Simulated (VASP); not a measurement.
# ScGePd (P-62m) in VASP: further runs, part 2 of 2

VASP 6.6.1. The steps go on from the part before.

### Step 3. Single point, PBEsol

The input, INCAR:

```
SYSTEM = ScGePd
ALGO     = Fast           ! electronic algorithm
EDIFF    = 1E-6           ! SCF threshold, eV
ENCUT    = 520            ! plane-wave cutoff, eV
GGA      = PS             ! functional
ISIF     = 2              ! what is computed and relaxed
ISMEAR   = 0              ! smearing method
LASPH    = .True.         ! aspherical terms in the spheres
LCHARG   = .False.        ! write CHGCAR
LREAL    = .False.        ! projectors in reciprocal space
LWAVE    = .False.        ! write WAVECAR
NBANDS   = 62             ! bands
NELM     = 80             ! most SCF steps
PREC     = Accurate       ! precision mode
SIGMA    = 0.05           ! smearing width, eV
```

The input, KPOINTS:

```
k-points
0
Gamma
  6 6 8
  0 0 0
```

The input, POSCAR:

```
ScGePd
1.0
    6.7288776322      0.0000000000      0.0000000000
   -3.3644388161      5.8273789684      0.0000000000
    0.0000000000      0.0000000000      3.9378605000
Sc Ge Pd
3 3 3
Direct
    0.0000000000      0.5766153500      0.0000000000
    0.4233846500      0.4233846500      0.0000000000
    0.5766153500      0.0000000000      0.0000000000
    0.3333333300      0.6666666700      0.5000000000
    0.6666666700      0.3333333300      0.5000000000
    0.0000000000      0.0000000000      0.0000000000
    0.0000000000      0.2487697200      0.5000000000
    0.7512302800      0.7512302800      0.5000000000
    0.2487697200      0.0000000000      0.5000000000
```

Potentials or basis: VASP PAW PBE potentials, release 64 (Sc_sv, Ge_d, Pd).

Run with:

```console
$ cat potpaw_PBE.64/Sc_sv/POTCAR potpaw_PBE.64/Ge_d/POTCAR potpaw_PBE.64/Pd/POTCAR > POTCAR
$ mpirun -np 1 vasp_std > vasp.out
```

OUTCAR:

```text
SYSTEM = ScGePd
   EDIFF = 1E-6
   ENCUT = 520
   GGA = PS
   ISIF = 2
   ISMEAR = 0
   LASPH = .True.
   LREAL = .False.
   NELM = 80
   PREC = Accurate

 ion  position               nearest neighbor table
   1  0.000  0.577  0.000-   4 2.81   4 2.81   5 2.81   5 2.81   6 2.85   7 2.96   7 2.96   9 3.17
                             9 3.17   8 3.17   8 3.17
   2  0.423  0.423  0.000-   4 2.81   4 2.81   5 2.81   5 2.81   6 2.85   8 2.96   8 2.96   9 3.17
                             9 3.17   7 3.17   7 3.17
   3  0.577  0.000  0.000-   5 2.81   5 2.81   4 2.81   4 2.81   6 2.85   9 2.96   9 2.96   7 3.17
                             7 3.17   8 3.17   8 3.17
   4  0.333  0.667  0.500-   9 2.58   7 2.58   8 2.58   1 2.81   1 2.81   3 2.81   3 2.81   2 2.81
                             2 2.81
   5  0.667  0.333  0.500-   7 2.58   9 2.58   8 2.58   3 2.81   3 2.81   1 2.81   1 2.81   2 2.81
                             2 2.81
   6  0.000  0.000  0.000-   7 2.58   8 2.58   7 2.58   8 2.58   9 2.58   9 2.58   1 2.85   2 2.85
                             3 2.85
   7  0.000  0.249  0.500-   5 2.58   4 2.58   6 2.58   6 2.58   8 2.90   9 2.90   1 2.96   1 2.96
                             3 3.17   3 3.17   2 3.17   2 3.17
[... 1768 lines left out ...]
     61       9.8103      0.00000
     62      10.2139      0.00000

 [... further k-points ...]

------------------------ aborting loop because EDIFF is reached ----------------------------------------

  FORCE on cell =-STRESS in cart. coord.  units (eV):
  Direction    XX          YY          ZZ          XY          YZ          ZX
  --------------------------------------------------------------------------------------
  -------------------------------------------------------------------------------------
  Total       -3.3694477     -3.3694477     -2.7858190      0.0000000      0.0000000      0.0000000
  in kB      -34.9617433    -34.9617433    -28.9059507      0.0000000      0.0000000      0.0000000
  external PRESSURE =     -32.9431458 kB  Pullay stress =       0.0000000 kB

 VOLUME and BASIS-vectors are now :
 -----------------------------------------------------------------------------
  energy-cutoff  :      520.00
  volume of cell :      154.41
      direct lattice vectors                 reciprocal lattice vectors
     6.728877632  0.000000000  0.000000000     0.148613194  0.085801868  0.000000000
    -3.364438816  5.827378968  0.000000000     0.000000000  0.171603736  0.000000000
     0.000000000  0.000000000  3.937860500     0.000000000  0.000000000  0.253945004

 POSITION                                       TOTAL-FORCE (eV/Angst)
 -----------------------------------------------------------------------------------
     -1.93999      3.36016      0.00000         0.002303     -0.003989     -0.000000
      1.42445      2.46722      0.00000         0.002303      0.003989      0.000000
      3.87997      0.00000      0.00000        -0.004607     -0.000000      0.000000
     -0.00000      3.88492      1.96893         0.000000     -0.000000     -0.000000
      3.36444      1.94246      1.96893         0.000000     -0.000000     -0.000000
      0.00000      0.00000      0.00000         0.000000     -0.000000     -0.000000
     -0.83697      1.44968      1.96893         0.023418     -0.040561      0.000000
      2.52747      4.37770      1.96893         0.023418      0.040561     -0.000000
      1.67394      0.00000      1.96893        -0.046835     -0.000000      0.000000
 -----------------------------------------------------------------------------------
    total drift:                                0.000001      0.000001     -0.000002

  FREE ENERGIE OF THE ION-ELECTRON SYSTEM (eV)
  ---------------------------------------------------
  free  energy   TOTEN  =       -61.3740496878 eV

  energy  without entropy=      -61.3662893468  energy(sigma->0) =      -61.37016952
```

OSZICAR:

```text
N       E                     dE             d eps       ncg     rms          rms(c)
DAV:   1     0.186279164891E+04    0.18628E+04   -0.44492E+04  5258   0.361E+03
DAV:   2     0.340851469242E+03   -0.15219E+04   -0.14771E+04  4516   0.116E+03
DAV:   3    -0.233678342583E+02   -0.36422E+03   -0.35146E+03  5732   0.374E+02
[... 11 lines left out ...]
RMM:  15    -0.613740327028E+02   -0.25229E-04   -0.28120E-04  7177   0.429E-02    0.137E-02
RMM:  16    -0.613740428268E+02   -0.10124E-04   -0.10993E-04  6359   0.239E-02    0.429E-03
RMM:  17    -0.613740473708E+02   -0.45439E-05   -0.48342E-05  4692   0.176E-02    0.219E-03
RMM:  18    -0.613740489949E+02   -0.16241E-05   -0.17638E-05  3801   0.115E-02    0.122E-03
RMM:  19    -0.613740496878E+02   -0.69291E-06   -0.86955E-06  3477   0.841E-03
   1 F= -.61374050E+02 E0= -.61370170E+02  d E =-.776034E-02
```

Wall time 4.2 min (1 thread of Intel Xeon 6975P-C (Granite Rapids), shared host); peak memory 0.44 GiB.

Results:

- Free energy: -61.3740 eV
- Pressure: -3.3 GPa
- Largest force: 0.047 eV/Å
- Band gap on the k mesh: zero (an odd number of electrons rules out a gap without spin polarisation)

Forces on the atoms (eV/Å):
```
Sc   0.002 -0.004  0.000
Sc   0.002  0.004  0.000
Sc  -0.005  0.000  0.000
Ge   0.000  0.000  0.000
Ge   0.000  0.000  0.000
Ge   0.000  0.000  0.000
Pd   0.023 -0.041  0.000
Pd   0.023  0.041  0.000
Pd  -0.047  0.000  0.000
```

Caveat: the cell stands under tension; the PAW data sets were made with another functional, which shifts forces and pressure a little.

### Step 4. Single point, LDA

The input, INCAR:

```
PREC = Accurate
ENCUT = 520
EDIFF = 1E-6
ISMEAR = 0
SIGMA = 0.05
LREAL = False
LASPH = True
NELM = 80
ALGO = Fast
ISIF = 2
LWAVE = False
LCHARG = True
GGA = CA
LELF = True
LVHAR = True
NBANDS = 62
```

The input, KPOINTS:

```
Automatic mesh
0
Gamma
  6 6 8
```

POSCAR is that of step 3.

Potentials or basis: VASP PAW LDA potentials, release 64 (Sc_sv, Ge_d, Pd).

Run with:

```console
$ cat potpaw_LDA.64/Sc_sv/POTCAR potpaw_LDA.64/Ge_d/POTCAR potpaw_LDA.64/Pd/POTCAR > POTCAR
$ mpirun -np 1 vasp_std > vasp.out
```

OUTCAR:

```text
PREC = Accurate
   ENCUT = 520
   EDIFF = 1E-6
   ISMEAR = 0
   LREAL = False
   LASPH = True
   NELM = 80
   ISIF = 2
   GGA = CA

 ion  position               nearest neighbor table
   1  0.000  0.577  0.000-   4 2.81   4 2.81   5 2.81   5 2.81   6 2.85   7 2.96   7 2.96   9 3.17
                             9 3.17   8 3.17   8 3.17
   2  0.423  0.423  0.000-   4 2.81   4 2.81   5 2.81   5 2.81   6 2.85   8 2.96   8 2.96   9 3.17
                             9 3.17   7 3.17   7 3.17
   3  0.577  0.000  0.000-   5 2.81   5 2.81   4 2.81   4 2.81   6 2.85   9 2.96   9 2.96   7 3.17
                             7 3.17   8 3.17   8 3.17
   4  0.333  0.667  0.500-   9 2.58   7 2.58   8 2.58   1 2.81   1 2.81   3 2.81   3 2.81   2 2.81
                             2 2.81
   5  0.667  0.333  0.500-   7 2.58   9 2.58   8 2.58   3 2.81   3 2.81   1 2.81   1 2.81   2 2.81
                             2 2.81
   6  0.000  0.000  0.000-   7 2.58   8 2.58   7 2.58   8 2.58   9 2.58   9 2.58   1 2.85   2 2.85
                             3 2.85
   7  0.000  0.249  0.500-   5 2.58   4 2.58   6 2.58   6 2.58   8 2.90   9 2.90   1 2.96   1 2.96
                             3 3.17   3 3.17   2 3.17   2 3.17
   8  0.751  0.751  0.500-   5 2.58   4 2.58   6 2.58   6 2.58   7 2.90   9 2.90   2 2.96   2 2.96
                             3 3.17   3 3.17   1 3.17   1 3.17
   9  0.249  0.000  0.500-   4 2.58   5 2.58   6 2.58   6 2.58   8 2.90   7 2.90   3 2.96   3 2.96
                             1 3.17   2 3.17   1 3.17   2 3.17

  LATTYP: Found a hexagonal cell.
 ALAT       =     6.7288776322
 C/A-ratio  =     0.5852180282

  Lattice vectors:

 A1 = (   6.7288776322,   0.0000000000,   0.0000000000)
 A2 = (  -3.3644388161,   5.8273789684,   0.0000000000)
 A3 = (   0.0000000000,   0.0000000000,   3.9378605000)

Analysis of symmetry for initial positions (statically):
=====================================================================
 Subroutine PRICEL returns:
 Original cell was already a primitive cell.

 Routine SETGRP: Setting up the symmetry group for a
 hexagonal supercell.

 Subroutine GETGRP returns: Found 12 space group operations
 (whereof 12 operations were pure point group operations)
 out of a pool of 24 trial point group operations.

The static configuration has the point symmetry D_3h.

Analysis of symmetry for dynamics (positions and initial velocities):
=====================================================================
 Subroutine PRICEL returns:
 Original cell was already a primitive cell.

 Routine SETGRP: Setting up the symmetry group for a
 hexagonal supercell.

 Subroutine GETGRP returns: Found 12 space group operations
 (whereof 12 operations were pure point group operations)
 out of a pool of 24 trial point group operations.

The dynamic configuration has the point symmetry D_3h.

 Subroutine INISYM returns: Found 12 space group operations
 (whereof 12 operations are pure point group operations),
 and found     1 'primitive' translations

----------------------------------------------------------------------------------------

                                     Primitive cell

[... 66 lines left out ...]
  0.333333  0.166667  0.000000     12.000000
[... 16 lines left out ...]
  0.166667 -0.000000  0.375000     12.000000
  0.333333  0.000000  0.375000     12.000000
 [... further k-points ...]
   k-points           NKPTS =     35   k-points in BZ     NKDIM =     35   number of bands    NBANDS=     62
   number of dos      NEDOS =    301   number of ions     NIONS =      9
   total plane-waves  NPLWV =  75000
   dimension x,y,z NGX =    50 NGY =   50 NGZ =   30
   dimension x,y,z NGXF=   100 NGYF=  100 NGZF=   60
   ions per type =               3   3   3
   NGX,Y,Z   is equivalent  to a cutoff of  12.35, 12.35, 12.67 a.u.
   NGXF,Y,Z  is equivalent  to a cutoff of  24.71, 24.71, 25.33 a.u.
 SYSTEM =  unknown system
   PREC   = accura    normal or accurate (medium, high low for compatibility)
   ISTART =      0    job   : 0-new  1-cont  2-samecut
   ICHARG =      2    charge: 1-file 2-atom 10-const
   ISPIN  =      1    spin polarized calculation?
   LNONCOLLINEAR =      F non collinear calculations
   LSORBIT =      F    spin-orbit coupling
   LASPH  =      T    aspherical Exc in radial PAW
   ENCUT  =  520.0 eV  38.22 Ry    6.18 a.u.  12.51 12.51  7.32*2*pi/ulx,y,z
   NELM   =     80;   NELMIN=  2; NELMDL= -5     # of ELM steps
   EDIFF  = 0.1E-05   stopping-criterion for ELM
   LREAL  =      F    real-space projection
   EDIFFG = 0.1E-04   stopping-criterion for IOM
   NSW    =      0    number of steps for IOM
   IBRION =     -1    ionic relax: 0-MD 1-quasi-New 2-CG
   NFREE  =      0    steps in history (QN), initial steepest desc. (CG)
   ISIF   =      2    stress and relaxation
   ISYM   =      2    0-nonsym 1-usesym 2-fastsym
   POTIM  = 0.5000    time-step for ionic-motion
   TEBEG  =    0.0;   TEEND  =   0.0 temperature during run
   PSTRESS=    0.0 pullay stress
   NELECT =     105.0000    total number of electrons
   NUPDOWN=      -1.0000    fix difference up-down
   EMIN   =  10.00;   EMAX   =-10.00  energy-range for DOS
   EFERMI =   0.00;   METHOD = LEGACY
   ISMEAR =     0;   SIGMA  =   0.05  broadening in eV -4-tet -1-fermi 0-gaus
   EFERMI_NEDOS =   21; number of points for ismear=-14 and -15
   IALGO  =     68    algorithm
   IMIX   =      4    mixing-type and parameters
     AMIX     =   0.40;   BMIX     =  1.00
     AMIX_MAG =   1.60;   BMIX_MAG =  1.00
  volume/ion in A,a.u.               =      17.16       115.78
  Fermi-wavevector in a.u.,A,eV,Ry     =   1.439613  2.720475 28.197891  2.072487
  Thomas-Fermi vector in A             =   2.558449
   LORBIT       =      0    0 simple, 1 ext, 2 COOP (PROOUT), +10 PAW based schemes
   GGA     = CA    functional components
   LHFCALC =     F    Hartree Fock is set to
   AEXX    =    0.0000 exact exchange contribution
   IVDW    =     0    specifies the selected vdW correction
   LEPSILON=     F    determine dielectric tensor
   LRPA    =     F    only Hartree local field effects (RPA)
 non-spin polarized calculation
 RMM-DIIS sequential band-by-band and
 Gauss-broadening in eV      SIGMA  =   0.05
  energy-cutoff  :      520.00
  volume of cell :      154.41
 maximum number of plane-waves:      4182
   NGX = 25   NGY = 25   NGZ = 15

 number of electron     105.0000029 magnetization

 Free energy of the ion-electron system (eV)
  ---------------------------------------------------
  ext. energy  EPLUGINS =         0.00000000
  ---------------------------------------------------
  free energy    TOTEN  =       -64.18364232 eV

  energy without entropy =      -64.17580179  energy(sigma->0) =      -64.17972205

 E-fermi :   7.2054     XC(G=0): -12.0916

 val. band max:        7.1940683038   @ k =   0.3333   0.1667   0.1250
 cond. band min:       7.2183731947   @ k =   0.5000  -0.0000   0.3750
 fundamental gap:      0.0243048909
 Fermi energy:         7.2053987203

 k-point     1 :       0.0000    0.0000    0.0000
  band No.  band energies     occupation
      1     -41.7675      2.00000
      2     -41.7526      2.00000
      3     -41.7526      2.00000
      4     -20.8022      2.00000
      5     -20.8022      2.00000
      6     -20.7946      2.00000
[... 1549 lines left out ...]
     61       9.6854      0.00000
     62      10.0721      0.00000

 [... further k-points ...]

------------------------ aborting loop because EDIFF is reached ----------------------------------------

  FORCE on cell =-STRESS in cart. coord.  units (eV):
  Direction    XX          YY          ZZ          XY          YZ          ZX
  --------------------------------------------------------------------------------------
  -------------------------------------------------------------------------------------
  Total       -6.8171258     -6.8171258     -6.2334071      0.0000000     -0.0000000     -0.0000000
  in kB      -70.7352135    -70.7352135    -64.6784873      0.0000000     -0.0000000     -0.0000000
  external PRESSURE =     -68.7163048 kB  Pullay stress =       0.0000000 kB

 VOLUME and BASIS-vectors are now :
 -----------------------------------------------------------------------------
  energy-cutoff  :      520.00
  volume of cell :      154.41
      direct lattice vectors                 reciprocal lattice vectors
     6.728877632  0.000000000  0.000000000     0.148613194  0.085801868  0.000000000
    -3.364438816  5.827378968  0.000000000     0.000000000  0.171603736  0.000000000
     0.000000000  0.000000000  3.937860500     0.000000000  0.000000000  0.253945004

 POSITION                                       TOTAL-FORCE (eV/Angst)
 -----------------------------------------------------------------------------------
     -1.93999      3.36016      0.00000         0.003679     -0.006372     -0.000000
      1.42445      2.46722      0.00000         0.003679      0.006372      0.000000
      3.87997      0.00000      0.00000        -0.007357     -0.000000      0.000000
     -0.00000      3.88492      1.96893        -0.000000      0.000000     -0.000000
      3.36444      1.94246      1.96893         0.000000      0.000000     -0.000000
      0.00000      0.00000      0.00000         0.000000     -0.000000     -0.000000
     -0.83697      1.44968      1.96893         0.021262     -0.036827     -0.000000
      2.52747      4.37770      1.96893         0.021262      0.036827     -0.000000
      1.67394      0.00000      1.96893        -0.042524     -0.000000     -0.000000
 -----------------------------------------------------------------------------------
    total drift:                               -0.000001     -0.000002     -0.000001

  FREE ENERGIE OF THE ION-ELECTRON SYSTEM (eV)
  ---------------------------------------------------
  free  energy   TOTEN  =       -64.1836423153 eV

  energy  without entropy=      -64.1758017879  energy(sigma->0) =      -64.17972205
```

Run time: 4.4 min. Hardware: 1 thread of Intel Xeon 6975P-C (Granite Rapids), shared host; peak memory 0.4 GiB.

What came out:

```yaml
Free_energy: -64.1836 eV
Pressure: -6.9 GPa
Largest_force: 0.043 eV/Å
Band_gap_on_the_k_mesh: zero (an odd number of electrons rules out a gap without spin polarisation)
```

Forces on the atoms (eV/Å):
```
Sc   0.004 -0.006  0.000
Sc   0.004  0.006  0.000
Sc  -0.007  0.000  0.000
Ge   0.000  0.000  0.000
Ge   0.000  0.000  0.000
Ge   0.000  0.000  0.000
Pd   0.021 -0.037  0.000
Pd   0.021  0.037  0.000
Pd  -0.043  0.000  0.000
```

Levels at points of the mesh, in eV from the Fermi level:
| k point | band 48 | band 49 | band 50 | band 51 | band 52 | band 53 | band 54 | band 55 | band 56 | band 57 |
| --- | --- | --- | --- | --- | --- | --- | --- | --- | --- | --- |
| (0.00, 0.00, 0.00) | -1.94 | -1.38 | -0.42 | -0.28 | 0.05 | 0.58 | 0.58 | 1.17 | 1.17 | 1.35 |
| (0.50, 0.00, 0.00) | -0.93 | -0.78 | -0.68 | -0.14 | 0.15 | 0.37 | 0.40 | 0.53 | 0.55 | 1.17 |
| (0.00, 0.00, 0.50) | -1.72 | -1.47 | -1.47 | -1.35 | -1.18 | -0.93 | -0.93 | 1.57 | 1.57 | 1.57 |
| (0.50, 0.00, 0.50) | -2.32 | -2.31 | -1.44 | -1.15 | -1.10 | -1.06 | -0.01 | 1.36 | 1.69 | 1.83 |

Caveat: the cell stands under tension.

The gap in the log of VASP goes by the Fermi energy; the results here count the filled bands.